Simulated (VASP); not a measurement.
# TlS in VASP: notebook, part 2 of 2

VASP 6.6.1. The steps go on from the part before.

## Step 3: Single point, PBEsol

Contents of INCAR:

```
ALGO = Normal
EDIFF = 1E-7
ENCUT = 520
GGA = PS
ISIF = 2
ISMEAR = -1
LASPH = T
LCHARG = F
LREAL = Auto
LWAVE = F
NBANDS = 90
NELM = 80
PREC = Accurate
SIGMA = 0.02
```

Contents of KPOINTS:

```
Automatic mesh
0
Gamma
  2 2 2
  0.5 0.5 0.5
```

Contents of POSCAR:

```
TlS
1.0
    0.0000000000      0.0000000000      6.8000000000
    7.7860000000      0.0000000000      0.0000000000
    0.0000000000      7.7860000000      0.0000000000
Tl S
8 8
Direct
    0.2494098529     -0.0002912921      0.4994495248
    0.7504505882      0.5000570254      0.0008489597
    0.2514141176      0.5005228615      0.0020864372
    0.7514692647     -0.0021344721      0.5021597740
    0.2507163235     -0.0011530953      0.0002738248
    0.7487936765      0.4996054457      0.4987963011
    0.7489094118      0.0023447213     -0.0014221680
    0.2507529412      0.5015780889      0.4983133830
    0.0008835294      0.1745860519      0.6761354996
    0.4956429412      0.6762816594      0.1751125096
    0.0009888235      0.3154492679      0.1801909838
    0.4979633824      0.8235345492      0.6780811713
    0.4983017647      0.3213088877      0.8212459543
   -0.0019220588      0.8286773696      0.3215890059
    0.4972647059      0.1802740817      0.3219306447
   -0.0013376471      0.6765141279      0.8224877986
```

Potentials or basis: VASP PAW PBE potentials, release 64 (Tl_d, S).

Started as:

```sh
cat potpaw_PBE.64/Tl_d/POTCAR potpaw_PBE.64/S/POTCAR > POTCAR
mpirun -np 1 vasp_std > vasp.out
```

OUTCAR:

```text
EDIFF = 1E-7
   ENCUT = 520
   GGA = PS
   ISIF = 2
   ISMEAR = -1
   LASPH = T
   LREAL = Auto
   NELM = 80
   PREC = Accurate

 ion  position               nearest neighbor table
   1  0.249  1.000  0.499-   9 2.57  14 2.57  12 2.58  15 2.59   4 3.39   4 3.41   8 3.88   5 3.89
                             5 3.90   8 3.91
   2  0.750  0.500  0.001-  16 2.58  10 2.59  13 2.61  11 2.63   3 3.39   3 3.41   7 3.88   6 3.88
                             6 3.91   7 3.91
   3  0.251  0.501  0.002-  10 2.54  13 2.60  16 2.61  11 2.63   2 3.39   2 3.41   8 3.86   5 3.88
                             5 3.91   8 3.92
   4  0.751  0.998  0.502-  14 2.55   9 2.57  12 2.59  15 2.64   1 3.39   1 3.41   7 3.87   6 3.88
                             6 3.91   7 3.92
   5  0.251  0.999  0.000-  11 3.30  10 3.31  14 3.31  12 3.31  15 3.33  13 3.33   9 3.34  16 3.34
                             7 3.39   7 3.41   3 3.88   1 3.89   1 3.90   3 3.91
   6  0.749  0.500  0.499-  15 3.32  13 3.34  16 3.34  11 3.34  10 3.35  12 3.35   9 3.35  14 3.37
                             8 3.39   8 3.41   2 3.88   4 3.88   4 3.91   2 3.91
   7  0.749  0.002  0.999-  11 3.30  13 3.31  14 3.32   9 3.32  12 3.33  15 3.34  16 3.35  10 3.36
                             5 3.39   5 3.41   4 3.87   2 3.88   2 3.91   4 3.92
   8  0.251  0.502  0.498-  15 3.31  10 3.31  12 3.33  11 3.33  13 3.34  16 3.34   9 3.36  14 3.37
                             6 3.39   6 3.41   3 3.86   1 3.88   1 3.91   3 3.92
   9  0.001  0.175  0.676-   1 2.57   4 2.57   7 3.32   5 3.34   6 3.35   8 3.36
  10  0.496  0.676  0.175-   3 2.54   2 2.59   5 3.31   8 3.31   6 3.35   7 3.36
  11  0.001  0.315  0.180-   3 2.63   2 2.63   7 3.30   5 3.30   8 3.33   6 3.34
  12  0.498  0.824  0.678-   1 2.58   4 2.59   5 3.31   8 3.33   7 3.33   6 3.35
  13  0.498  0.321  0.821-   3 2.60   2 2.61   7 3.31   5 3.33   8 3.34   6 3.34
  14  0.998  0.829  0.322-   4 2.55   1 2.57   5 3.31   7 3.32   8 3.37   6 3.37
  15  0.497  0.180  0.322-   1 2.59   4 2.64   8 3.31   6 3.32   5 3.33   7 3.34
  16  0.999  0.677  0.822-   2 2.58   3 2.61   6 3.34   5 3.34   8 3.34   7 3.35

  LATTYP: Found a simple tetragonal cell.
 ALAT       =     7.7860000000
 C/A-ratio  =     0.8733624454

  Lattice vectors:

 A1 = (   7.7860000000,   0.0000000000,   0.0000000000)
 A2 = (   0.0000000000,   7.7860000000,   0.0000000000)
 A3 = (   0.0000000000,   0.0000000000,   6.8000000000)

Analysis of symmetry for initial positions (statically):
=====================================================================
 Subroutine PRICEL returns:
 Original cell was already a primitive cell.

 Routine SETGRP: Setting up the symmetry group for a
 simple tetragonal supercell.

 Subroutine GETGRP returns: Found  1 space group operations
 (whereof  1 operations were pure point group operations)
 out of a pool of 16 trial point group operations.

The static configuration has the point symmetry C_1 .

Analysis of symmetry for dynamics (positions and initial velocities):
=====================================================================
 Subroutine PRICEL returns:
 Original cell was already a primitive cell.

 Routine SETGRP: Setting up the symmetry group for a
 simple tetragonal supercell.

 Subroutine GETGRP returns: Found  1 space group operations
 (whereof  1 operations were pure point group operations)
 out of a pool of 16 trial point group operations.

The dynamic configuration has the point symmetry C_1 .

 Subroutine INISYM returns: Found  1 space group operations
 (whereof  1 operations are pure point group operations),
 and found     1 'primitive' translations

----------------------------------------------------------------------------------------

[... 85 lines left out ...]
   dimension x,y,z NGXF=   108 NGYF=  120 NGZF=  120
   ions per type =               8   8
   NGX,Y,Z   is equivalent  to a cutoff of  13.20, 12.81, 12.81 a.u.
   NGXF,Y,Z  is equivalent  to a cutoff of  26.40, 25.62, 25.62 a.u.
 SYSTEM =  unknown system
   PREC   = accura    normal or accurate (medium, high low for compatibility)
   ISTART =      0    job   : 0-new  1-cont  2-samecut
   ICHARG =      2    charge: 1-file 2-atom 10-const
   ISPIN  =      1    spin polarized calculation?
   LNONCOLLINEAR =      F non collinear calculations
   LSORBIT =      F    spin-orbit coupling
   LASPH  =      T    aspherical Exc in radial PAW
   ENCUT  =  520.0 eV  38.22 Ry    6.18 a.u.  12.64 14.48 14.48*2*pi/ulx,y,z
   NELM   =     80;   NELMIN=  2; NELMDL= -5     # of ELM steps
   EDIFF  = 0.1E-06   stopping-criterion for ELM
   LREAL  =      T    real-space projection
   EDIFFG = 0.1E-05   stopping-criterion for IOM
   NSW    =      0    number of steps for IOM
   IBRION =     -1    ionic relax: 0-MD 1-quasi-New 2-CG
   NFREE  =      0    steps in history (QN), initial steepest desc. (CG)
   ISIF   =      2    stress and relaxation
   ISYM   =      2    0-nonsym 1-usesym 2-fastsym
   POTIM  = 0.5000    time-step for ionic-motion
   TEBEG  =    0.0;   TEEND  =   0.0 temperature during run
   PSTRESS=    0.0 pullay stress
   NELECT =     152.0000    total number of electrons
   NUPDOWN=      -1.0000    fix difference up-down
   EMIN   =  10.00;   EMAX   =-10.00  energy-range for DOS
   EFERMI =   0.00;   METHOD = LEGACY
   ISMEAR =    -1;   SIGMA  =   0.02  broadening in eV -4-tet -1-fermi 0-gaus
   EFERMI_NEDOS =   21; number of points for ismear=-14 and -15
   IALGO  =     38    algorithm
   IMIX   =      4    mixing-type and parameters
     AMIX     =   0.40;   BMIX     =  1.00
     AMIX_MAG =   1.60;   BMIX_MAG =  1.00
  volume/ion in A,a.u.               =      25.76       173.87
  Fermi-wavevector in a.u.,A,eV,Ry     =   1.173933  2.218412 18.750456  1.378120
  Thomas-Fermi vector in A             =   2.310339
   LORBIT       =      0    0 simple, 1 ext, 2 COOP (PROOUT), +10 PAW based schemes
   GGA     = PS    functional components
   LHFCALC =     F    Hartree Fock is set to
   AEXX    =    0.0000 exact exchange contribution
   IVDW    =     0    specifies the selected vdW correction
   LEPSILON=     F    determine dielectric tensor
   LRPA    =     F    only Hartree local field effects (RPA)
 non-spin polarized calculation
  energy-cutoff  :      520.00
  volume of cell :      412.23
 maximum number of plane-waves:     11112
 NGX is ok and might be reduce to    50
   NGX = 25   NGY = 29   NGZ = 29

 number of electron     151.9999995 magnetization

 Free energy of the ion-electron system (eV)
  ---------------------------------------------------
  ext. energy  EPLUGINS =         0.00000000
  ---------------------------------------------------
  free energy    TOTEN  =       -59.48165585 eV

  energy without entropy =      -59.48165585  energy(sigma->0) =      -59.48165585

 E-fermi :   4.6258     XC(G=0):  -9.7948

 val. band max:        4.1590889941   @ k =   0.2500   0.2500  -0.2500
 cond. band min:       5.4670694279   @ k =   0.2500  -0.2500   0.2500
 fundamental gap:      1.3079804338
 Fermi energy:         4.6258128311

 k-point     1 :       0.2500    0.2500    0.2500
  band No.  band energies     occupation
      1      -8.4855      2.00000
      2      -8.3241      2.00000
      3      -8.2614      2.00000
      4      -8.1980      2.00000
      5      -8.1532      2.00000
      6      -8.1243      2.00000
[... 353 lines left out ...]
     87       8.6761      0.00000
     88       8.7121      0.00000
 [bands above 88 left out]

------------------------ aborting loop because EDIFF is reached ----------------------------------------

  FORCE on cell =-STRESS in cart. coord.  units (eV):
  Direction    XX          YY          ZZ          XY          YZ          ZX
  --------------------------------------------------------------------------------------
  -------------------------------------------------------------------------------------
  Total       -3.4395000     -3.4306223     -2.9078853      1.0346539     -0.1464984      0.2783575
  in kB      -13.3680539    -13.3335493    -11.3018659      4.0213137     -0.5693847      1.0818717
  external PRESSURE =     -12.6678230 kB  Pullay stress =       0.0000000 kB

 VOLUME and BASIS-vectors are now :
 -----------------------------------------------------------------------------
  energy-cutoff  :      520.00
  volume of cell :      412.23
      direct lattice vectors                 reciprocal lattice vectors
     0.000000000  0.000000000  6.800000000     0.000000000  0.000000000  0.147058824
     7.786000000  0.000000000  0.000000000     0.128435654  0.000000000  0.000000000
     0.000000000  7.786000000  0.000000000     0.000000000  0.128435654  0.000000000

 POSITION                                       TOTAL-FORCE (eV/Angst)
 -----------------------------------------------------------------------------------
      7.78373      3.88871      1.69599         0.089937     -0.040392      0.164548
      3.89344      0.00661      5.10306        -0.169998      0.003618      0.057004
      3.89707      0.01625      1.70962        -0.228618     -0.117001     -0.272407
      7.76938      3.90982      5.10999         0.170315     -0.063311     -0.297296
      7.77702      0.00213      1.70487         0.045332     -0.005394     -0.013565
      3.88993      3.88363      5.09180        -0.040340      0.016847      0.030117
[... 8 lines left out ...]
      1.40361      2.50655      3.38140        -0.297982      0.269982      0.106058
      5.26734      6.40389      6.79090        -0.181136      0.194911      0.035633
 -----------------------------------------------------------------------------------
    total drift:                                0.001565      0.000997      0.001926

  FREE ENERGIE OF THE ION-ELECTRON SYSTEM (eV)
  ---------------------------------------------------
  free  energy   TOTEN  =       -59.4816558469 eV

  energy  without entropy=      -59.4816558468  energy(sigma->0) =      -59.48165585
```

Run time: 2 min. Hardware: 1 thread of Intel Xeon 6975P-C (Granite Rapids), shared host; peak memory 0.46 GiB.

Results:

```
Free energy            : -59.4817 eV
Pressure               : -1.3 GPa
Largest force          : 0.546 eV/Å
Band gap on the k mesh : 1.31 eV
```

Forces on the atoms (eV/Å):
```
Tl   0.090 -0.040  0.165
Tl  -0.170  0.004  0.057
Tl  -0.229 -0.117 -0.272
Tl   0.170 -0.063 -0.297
Tl   0.045 -0.005 -0.014
Tl  -0.040  0.017  0.030
Tl   0.021  0.017  0.011
Tl  -0.042  0.023 -0.032
S    0.011  0.004 -0.040
S   -0.003  0.027  0.177
S    0.419 -0.347 -0.042
S    0.104 -0.173  0.029
S    0.213  0.201  0.048
S   -0.111 -0.011  0.039
S   -0.298  0.270  0.106
S   -0.181  0.195  0.036
```

Stress tensor (GPa, compression positive):
```
-1.34  0.40  0.11
 0.40 -1.33 -0.06
 0.11 -0.06 -1.13
```

Caveat: the atoms stand as in a frame of molecular dynamics; the PAW data sets were made with another functional, which shifts forces and pressure a little; spin-orbit coupling is left out, which moves the levels of the heavy elements; a shifted mesh leaves out Γ, where band edges can lie. A k mesh can miss the band edges.

## Step 4: Single point, PBEsol

Contents of INCAR:

```
SYSTEM = TlS
  PREC = Accurate
  ENCUT = 520
  EDIFF = 1E-6
  ISMEAR = -1
  SIGMA = 0.02
  LREAL = Auto
  LASPH = .True.
  NELM = 80
  ALGO = Normal
  ISIF = 2
  LWAVE = .False.
  LCHARG = .False.
  GGA = PS
  NBANDS = 90
```

KPOINTS is that of step 3.

Contents of POSCAR:

```
TlS
1.0
    0.0000000000      0.0000000000      6.8000000000
    7.7860000000      0.0000000000      0.0000000000
    0.0000000000      7.7860000000      0.0000000000
Tl S
8 8
Direct
    0.2489423529     -0.0005245312      0.4988719497
    0.7509429412      0.5000016697      0.0017016440
    0.2526180882      0.5008919856      0.0040926021
    0.7527110294     -0.0041566915      0.5042785769
    0.2514238235     -0.0022767788      0.0005446956
    0.7476091176      0.4991841767      0.4976039044
    0.7478269118      0.0047031852     -0.0028327768
    0.2514832353      0.5031284357      0.4966420498
    0.0015775000      0.1702404315      0.6733106858
    0.4921697059      0.6735769330      0.1713687388
    0.0017717647      0.3116437195      0.1799501670
    0.4960645588      0.8264836887      0.6764546622
    0.4968373529      0.3224948626      0.8223223735
   -0.0036472059      0.8358774724      0.3220963267
    0.4950455882      0.1803248138      0.3239678911
   -0.0024986765      0.6732920627      0.8247752376
```

Potentials or basis: VASP PAW PBE potentials, release 64 (Tl_d, S).

Started as:

```sh
cat potpaw_PBE.64/Tl_d/POTCAR potpaw_PBE.64/S/POTCAR > POTCAR
mpirun -np 1 vasp_std > vasp.out
```

OUTCAR:

```text
SYSTEM = TlS
   PREC = Accurate
   ENCUT = 520
   EDIFF = 1E-6
   ISMEAR = -1
   LREAL = Auto
   LASPH = .True.
   NELM = 80
   ISIF = 2
   GGA = PS

 ion  position               nearest neighbor table
   1  0.249  0.999  0.499-   9 2.54  14 2.54  12 2.56  15 2.58   4 3.37   4 3.43   8 3.86   5 3.88
                             5 3.91   8 3.92
   2  0.751  0.500  0.002-  16 2.56  10 2.58  13 2.62  11 2.64   3 3.39   3 3.41   7 3.86   6 3.86
                             6 3.92   7 3.93
   3  0.253  0.501  0.004-  10 2.48  13 2.59  16 2.60  11 2.64   2 3.39   2 3.41   8 3.84   5 3.87
                             5 3.92   8 3.95
   4  0.753  0.996  0.504-  14 2.51   9 2.54  12 2.57  15 2.67   1 3.37   1 3.43   7 3.84   6 3.87
                             6 3.92   7 3.95
   5  0.251  0.998  0.001-  11 3.29  10 3.29  14 3.30  12 3.30  13 3.33  15 3.33   9 3.34  16 3.35
                             7 3.38   7 3.42   3 3.87   1 3.88   1 3.91   3 3.92
   6  0.748  0.499  0.498-  15 3.31  13 3.35  16 3.35  11 3.35  10 3.36  12 3.37   8 3.37   9 3.38
                            14 3.41   8 3.43   2 3.86   4 3.87   4 3.92   2 3.92
   7  0.748  0.005  0.997-  11 3.27  13 3.30  14 3.31   9 3.32  12 3.33  15 3.36  16 3.37   5 3.38
                            10 3.39   5 3.42   4 3.84   2 3.86   2 3.93   4 3.95
[... 214 lines left out ...]
      4      -8.2535      2.00000
      5      -8.2028      2.00000
      6      -8.1258      2.00000
[... 353 lines left out ...]
     87       8.6546      0.00000
     88       8.7144      0.00000
 [bands above 88 left out]

------------------------ aborting loop because EDIFF is reached ----------------------------------------

  FORCE on cell =-STRESS in cart. coord.  units (eV):
  Direction    XX          YY          ZZ          XY          YZ          ZX
  --------------------------------------------------------------------------------------
  -------------------------------------------------------------------------------------
  Total       -2.1549134     -2.0436568     -1.3025824      1.8345135     -0.2507473      0.5731231
  in kB       -8.3753447     -7.9429319     -5.0626519      7.1300699     -0.9745612      2.2275158
  external PRESSURE =      -7.1269761 kB  Pullay stress =       0.0000000 kB

 VOLUME and BASIS-vectors are now :
 -----------------------------------------------------------------------------
  energy-cutoff  :      520.00
  volume of cell :      412.23
      direct lattice vectors                 reciprocal lattice vectors
     0.000000000  0.000000000  6.800000000     0.000000000  0.000000000  0.147058824
     7.786000000  0.000000000  0.000000000     0.128435654  0.000000000  0.000000000
     0.000000000  7.786000000  0.000000000     0.000000000  0.128435654  0.000000000

 POSITION                                       TOTAL-FORCE (eV/Angst)
 -----------------------------------------------------------------------------------
      7.78192      3.88422      1.69281         0.153713     -0.081201      0.291337
      3.89301      0.01325      5.10641        -0.306993      0.010280      0.075068
      3.89994      0.03186      1.71780        -0.455689     -0.259949     -0.544450
      7.75364      3.92631      5.11843         0.299841     -0.095995     -0.561846
      7.76827      0.00424      1.70968         0.083398     -0.009626     -0.024809
      3.88665      3.87434      5.08374        -0.075034      0.033817      0.055223
[... 8 lines left out ...]
      1.40401      2.52241      3.36631        -0.280053      0.231349      0.197821
      5.24225      6.42170      6.78301        -0.078657      0.104667      0.079901
 -----------------------------------------------------------------------------------
    total drift:                               -0.002575      0.003641      0.004863

  FREE ENERGIE OF THE ION-ELECTRON SYSTEM (eV)
  ---------------------------------------------------
  free  energy   TOTEN  =       -59.4225704837 eV

  energy  without entropy=      -59.4225704837  energy(sigma->0) =      -59.42257048
```

OSZICAR:

```text
N       E                     dE             d eps       ncg     rms          rms(c)
DAV:   1     0.933680176541E+03    0.93368E+03   -0.76199E+04   728   0.155E+03
DAV:   2     0.106080779157E+01   -0.93262E+03   -0.90604E+03   802   0.336E+02
DAV:   3    -0.607448016004E+02   -0.61806E+02   -0.60957E+02   832   0.677E+01
DAV:   4    -0.622160191707E+02   -0.14712E+01   -0.14622E+01   816   0.107E+01
DAV:   5    -0.622488534995E+02   -0.32834E-01   -0.32805E-01   808   0.158E+00    0.227E+01
DAV:   6    -0.595141805315E+02    0.27347E+01   -0.59488E+00   848   0.996E+00    0.166E+01
DAV:   7    -0.594864753435E+02    0.27705E-01   -0.27583E+00   832   0.474E+00    0.420E+00
DAV:   8    -0.594211957999E+02    0.65280E-01   -0.49699E-01   798   0.293E+00    0.142E+00
DAV:   9    -0.594233584149E+02   -0.21626E-02   -0.54899E-02   800   0.677E-01    0.261E-01
DAV:  10    -0.594224248495E+02    0.93357E-03   -0.55063E-03   780   0.339E-01    0.129E-01
DAV:  11    -0.594225726597E+02   -0.14781E-03   -0.11288E-03   800   0.979E-02    0.478E-02
DAV:  12    -0.594225701845E+02    0.24752E-05   -0.39087E-05   816   0.276E-02    0.271E-02
DAV:  13    -0.594225702538E+02   -0.69285E-07   -0.26311E-05   784   0.192E-02    0.134E-02
DAV:  14    -0.594225704837E+02   -0.22993E-06   -0.19597E-06   528   0.483E-03
   1 F= -.59422570E+02 E0= -.59422570E+02  d E =-.432997E-11
```

It took 99 s on 1 thread of Intel Xeon 6975P-C (Granite Rapids), shared host; peak memory 0.46 GiB.

Results:

```
Free energy            : -59.4226 eV
Pressure               : -0.7 GPa
Largest force          : 0.756 eV/Å
Band gap on the k mesh : 1.36 eV
```

Forces on the atoms (eV/Å):
```
Tl   0.154 -0.081  0.291
Tl  -0.307  0.010  0.075
Tl  -0.456 -0.260 -0.544
Tl   0.300 -0.096 -0.562
Tl   0.083 -0.010 -0.025
Tl  -0.075  0.034  0.055
Tl   0.035  0.033  0.022
Tl  -0.078  0.045 -0.059
S    0.269  0.260 -0.073
S    0.258  0.313  0.380
S    0.517 -0.374 -0.076
S   -0.060 -0.067  0.059
S    0.152  0.133  0.092
S   -0.435 -0.276  0.086
S   -0.280  0.231  0.198
S   -0.079  0.105  0.080
```

Caveat: the atoms stand as in a frame of molecular dynamics; the PAW data sets were made with another functional, which shifts forces and pressure a little; spin-orbit coupling is left out, which moves the levels of the heavy elements; a shifted mesh leaves out Γ, where band edges can lie. A k mesh can miss the band edges.

## Step 5: The runs side by side

```tsv
cell	smearing	gap on the mesh (eV)	pressure (GPa)	largest force (eV/Å)
as given, atomic positions A	gaussian 0.1 eV	1.29	-1.6	0.32
as given, atomic positions B	fermi-dirac 0.02 eV	1.31	-1.3	0.55
as given, atomic positions C	fermi-dirac 0.02 eV	1.36	-0.7	0.76
```

Alike in all rows: task single point; level PBEsol; potentials or basis VASP PAW PBE potentials, release 64 (Tl_d, S); no spin polarisation; k mesh 2 × 2 × 2, shifted; cutoff (eV) 520.

Caveats: the PAW data sets were made with another functional, which shifts forces and pressure a little; spin-orbit coupling is left out, which moves the levels of the heavy elements; a shifted mesh leaves out Γ, where band edges can lie; the atoms stand as in a frame of molecular dynamics (at least some runs).

Total energies depend on the potentials used, so only differences within one code and one set of settings carry meaning.
